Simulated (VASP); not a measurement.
# AlNi (R3m) in VASP: notebook, part 2 of 2

VASP 6.6.1. Earlier steps stand in the parts before.

**4. Xc static, PW91, collinear spin, ferromagnetic start**

Input file POSCAR.step1:

```
AlNi
1.0
    2.9095266077      0.0000000000      0.0000000000
    0.0000000000      2.9095266077      0.0000000000
    0.0000000000      0.0000000000      2.9095266077
Ni Al
1 1
Direct
    0.5000000000      0.5000000000      0.5000000000
    0.0000000000      0.0000000000      0.0000000000
```

Input file POSCAR.step2:

```
AlNi
1.0
    2.8810000000      0.0000000000      0.0000000000
    0.0000000000      2.8810000000      0.0000000000
    0.0000000000      0.0000000000      2.8810000000
Ni Al
1 1
Direct
    0.5000000000      0.5000000000      0.5000000000
    0.0100199600      0.0100199600      0.0100199600
```

Input file INCAR:

```
PREC = Accurate
ENCUT = 520
EDIFF = 1E-7
ISMEAR = 1
SIGMA = 0.1
LREAL = F
LASPH = T
GGA_COMPAT = F
ALGO = Normal
NELM = 150
ISIF = 2
LWAVE = F
LCHARG = F
ISPIN = 2
MAGMOM = 1 0
LORBIT = 11
LMAXMIX = 4
GGA = 91
VOSKOWN = 0
NBANDS = 18
KPAR = 2
```

Input file KPOINTS:

```
k-points
0
Gamma
  10 10 10
```

Potentials or basis: VASP PAW PBE potentials, release 64 (Ni, Al).

On the command line:

```
> cat potpaw_PBE.64/Ni/POTCAR potpaw_PBE.64/Al/POTCAR > POTCAR
> cp POSCAR.step1 POSCAR
> mpirun -np 2 vasp_std > vasp.out
> rm WAVECAR CHG
> cp POSCAR.step2 POSCAR
> mpirun -np 2 vasp_std > vasp.out
```

OUTCAR:

```text
PREC = Accurate
   ENCUT = 520
   EDIFF = 1E-7
   ISMEAR = 1
   LREAL = F
   LASPH = T
   NELM = 150
   ISIF = 2
   ISPIN = 2
   LORBIT = 11
   GGA = 91

 ion  position               nearest neighbor table
   1  0.500  0.500  0.500-   2 2.45   2 2.48   2 2.48   2 2.48   2 2.51   2 2.51   2 2.51   2 2.55

   2  0.010  0.010  0.010-   1 2.45   1 2.48   1 2.48   1 2.48   1 2.51   1 2.51   1 2.51   1 2.55

  LATTYP: Found a simple cubic cell.
 ALAT       =     2.8810000000

  Lattice vectors:

 A1 = (   2.8810000000,   0.0000000000,   0.0000000000)
 A2 = (   0.0000000000,   2.8810000000,   0.0000000000)
 A3 = (   0.0000000000,   0.0000000000,   2.8810000000)

Analysis of symmetry for initial positions (statically):
=====================================================================
 Subroutine PRICEL returns:
 Original cell was already a primitive cell.

 Routine SETGRP: Setting up the symmetry group for a
 simple cubic supercell.

 Subroutine GETGRP returns: Found  6 space group operations
 (whereof  6 operations were pure point group operations)
 out of a pool of 48 trial point group operations.

The static configuration has the point symmetry C_3v.

Analysis of symmetry for dynamics (positions and initial velocities):
=====================================================================
 Subroutine PRICEL returns:
 Original cell was already a primitive cell.

 Routine SETGRP: Setting up the symmetry group for a
 simple cubic supercell.

 Subroutine GETGRP returns: Found  6 space group operations
 (whereof  6 operations were pure point group operations)
 out of a pool of 48 trial point group operations.

The dynamic configuration has the point symmetry C_3v.

Analysis of structural, dynamic, and magnetic symmetry:
=====================================================================
 Subroutine PRICEL returns:
 Original cell was already a primitive cell.

 Routine SETGRP: Setting up the symmetry group for a
 simple cubic supercell.

 Subroutine GETGRP returns: Found  6 space group operations
 (whereof  6 operations were pure point group operations)
 out of a pool of 48 trial point group operations.

The overall configuration has the point symmetry C_3v.

 Subroutine INISYM returns: Found  6 space group operations
 (whereof  6 operations are pure point group operations),
 and found     1 'primitive' translations

----------------------------------------------------------------------------------------

                                     Primitive cell

  volume of cell :      23.9128

  direct lattice vectors                    reciprocal lattice vectors
     2.881000000  0.000000000  0.000000000     0.347101701  0.000000000  0.000000000
     0.000000000  2.881000000  0.000000000     0.000000000  0.347101701  0.000000000
     0.000000000  0.000000000  2.881000000     0.000000000  0.000000000  0.347101701

  length of vectors
     2.881000000  2.881000000  2.881000000     0.347101701  0.347101701  0.347101701

  position of ions in fractional coordinates (direct lattice)
     0.500000000  0.500000000  0.500000000
     0.010019960  0.010019960  0.010019960

  ion indices of the primitive-cell ions
   primitive index   ion index
                 1           1
                 2           2

[... 63 lines left out ...]
   ISTART =      0    job   : 0-new  1-cont  2-samecut
   ICHARG =      2    charge: 1-file 2-atom 10-const
   ISPIN  =      2    spin polarized calculation?
   LNONCOLLINEAR =      F non collinear calculations
   LSORBIT =      F    spin-orbit coupling
   LASPH  =      T    aspherical Exc in radial PAW
   ENCUT  =  520.0 eV  38.22 Ry    6.18 a.u.   5.36  5.36  5.36*2*pi/ulx,y,z
   NELM   =    150;   NELMIN=  2; NELMDL= -5     # of ELM steps
   EDIFF  = 0.1E-06   stopping-criterion for ELM
   LREAL  =      F    real-space projection
   EDIFFG = 0.1E-05   stopping-criterion for IOM
   NSW    =      0    number of steps for IOM
   IBRION =     -1    ionic relax: 0-MD 1-quasi-New 2-CG
   NFREE  =      0    steps in history (QN), initial steepest desc. (CG)
   ISIF   =      2    stress and relaxation
   ISYM   =      2    0-nonsym 1-usesym 2-fastsym
   POTIM  = 0.5000    time-step for ionic-motion
   TEBEG  =    0.0;   TEEND  =   0.0 temperature during run

   SCALEE = 1.0000    scale energy and forces
   PSTRESS=    0.0 pullay stress
   NELECT =      13.0000    total number of electrons
   NUPDOWN=      -1.0000    fix difference up-down
   EMIN   =  10.00;   EMAX   =-10.00  energy-range for DOS
   EFERMI =   0.00;   METHOD = LEGACY
   ISMEAR =     1;   SIGMA  =   0.10  broadening in eV -4-tet -1-fermi 0-gaus
   EFERMI_NEDOS =   21; number of points for ismear=-14 and -15
   IALGO  =     38    algorithm
   IMIX   =      4    mixing-type and parameters
     AMIX     =   0.40;   BMIX     =  1.00
     AMIX_MAG =   1.60;   BMIX_MAG =  1.00
  volume/ion in A,a.u.               =      11.96        80.69
  Fermi-wavevector in a.u.,A,eV,Ry     =   1.336122  2.524904 24.289410  1.785221
  Thomas-Fermi vector in A             =   2.464773
   LORBIT       =     11    0 simple, 1 ext, 2 COOP (PROOUT), +10 PAW based schemes
   GGA     = 91    functional components
   LHFCALC =     F    Hartree Fock is set to
   AEXX    =    0.0000 exact exchange contribution
   IVDW    =     0    specifies the selected vdW correction
   LEPSILON=     F    determine dielectric tensor
   LRPA    =     F    only Hartree local field effects (RPA)

   CSHIFT  =0.1000    complex shift for real part using Kramers Kronig

   OMEGAMAX=  -1.0    maximum frequency
 spin polarized calculation
 Methfessel and Paxton  Order N= 1 SIGMA  =   0.10
  energy-cutoff  :      520.00
  volume of cell :       23.91
 maximum number of plane-waves:       661
 NGX is ok and might be reduce to    24
   NGX = 11   NGY = 11   NGZ = 11

 number of electron      13.0000015 magnetization       0.0003321

 number of electron      13.0000015 magnetization      -0.0001374

 Free energy of the ion-electron system (eV)
  ---------------------------------------------------
  ext. energy  EPLUGINS =         0.00000000
  ---------------------------------------------------
  free energy    TOTEN  =       -10.48377997 eV

  energy without entropy =      -10.48362637  energy(sigma->0) =      -10.48372877

 E-fermi :  10.0173     XC(G=0): -12.0692

 val. band max:        9.9894715480   @ k =   0.4000   0.4000   0.2000
 cond. band min:      10.0791675863   @ k =  -0.4000   0.2000   0.3000
 fundamental gap:      0.0896960383
 Fermi energy:        10.0172527791

 spin component 1

 k-point     1 :       0.0000    0.0000    0.0000
  band No.  band energies     occupation
      1      -1.1186      1.00000
      2       6.7596      1.00000
      3       6.7596      1.00000
      4       8.4344      1.00000
      5       8.4382      1.00000
      6       8.4382      1.00000
[... 493 lines left out ...]
     17      33.5997      0.00000
     18      33.7052      0.00000

 [... further k-points ...]

 spin component 2

 k-point     1 :       0.0000    0.0000    0.0000
  band No.  band energies     occupation
      1      -1.1186      1.00000
      2       6.7596      1.00000
      3       6.7596      1.00000
      4       8.4344      1.00000
      5       8.4382      1.00000
      6       8.4382      1.00000
[... 493 lines left out ...]
     17      33.5997      0.00000
     18      33.7052      0.00000

 [... further k-points ...]
[... 5 lines left out ...]
  --------------------------------------------------------------------------------------
  -------------------------------------------------------------------------------------
  Total        0.3082672      0.3082672      0.3082672      0.0175100      0.0175100      0.0175100
  in kB       20.6541858     20.6541858     20.6541858      1.1731881      1.1731881      1.1731881
  external PRESSURE =      20.6541858 kB  Pullay stress =       0.0000000 kB

 VOLUME and BASIS-vectors are now :
 -----------------------------------------------------------------------------
  energy-cutoff  :      520.00
  volume of cell :       23.91
      direct lattice vectors                 reciprocal lattice vectors
     2.881000000  0.000000000  0.000000000     0.347101701  0.000000000  0.000000000
     0.000000000  2.881000000  0.000000000     0.000000000  0.347101701  0.000000000
     0.000000000  0.000000000  2.881000000     0.000000000  0.000000000  0.347101701

 POSITION                                       TOTAL-FORCE (eV/Angst)
 -----------------------------------------------------------------------------------
      1.44050      1.44050      1.44050         0.169383      0.169383      0.169383
      0.02887      0.02887      0.02887        -0.169383     -0.169383     -0.169383
 -----------------------------------------------------------------------------------
    total drift:                               -0.000002     -0.000002     -0.000002

  FREE ENERGIE OF THE ION-ELECTRON SYSTEM (eV)
  ---------------------------------------------------
  free  energy   TOTEN  =       -10.4837799728 eV

  energy  without entropy=      -10.4836263687  energy(sigma->0) =      -10.48372877

 total charge

# of ion       s       p       d       tot
------------------------------------------
    1        0.477   0.517   8.489   9.483
    2        0.383   0.413   0.000   0.797
--------------------------------------------------
tot          0.860   0.930   8.489  10.279

 magnetization (x)

# of ion       s       p       d       tot
------------------------------------------
    1        0.000   0.000  -0.000  -0.000
    2       -0.000  -0.000   0.000  -0.000
--------------------------------------------------
tot          0.000   0.000  -0.000  -0.000
```

Run time: 83 s. Hardware: 2 MPI ranks of Intel Xeon Platinum 8488C (Sapphire Rapids), shared host; peak memory 0.19 GiB.

What came out:

```
Free energy                                           : -10.4838 eV
Pressure                                              : 2.1 GPa
Largest force                                         : 0.293 eV/Å
Band gap on the k mesh                                : none (metal or under the smearing width)
Net moment                                            : 0.00 μB per cell
Valence electrons inside the program's atomic spheres : Ni 9.48; Al 0.80
```

Forces in eV/Å, atoms in the order of the input:
```
Ni   0.169  0.169  0.169
Al  -0.169 -0.169 -0.169
```

Stress tensor (GPa, compression positive):
```
2.07 0.12 0.12
0.12 2.07 0.12
0.12 0.12 2.07
```

Caveat: the PAW data sets were made with another functional, which shifts forces and pressure a little.
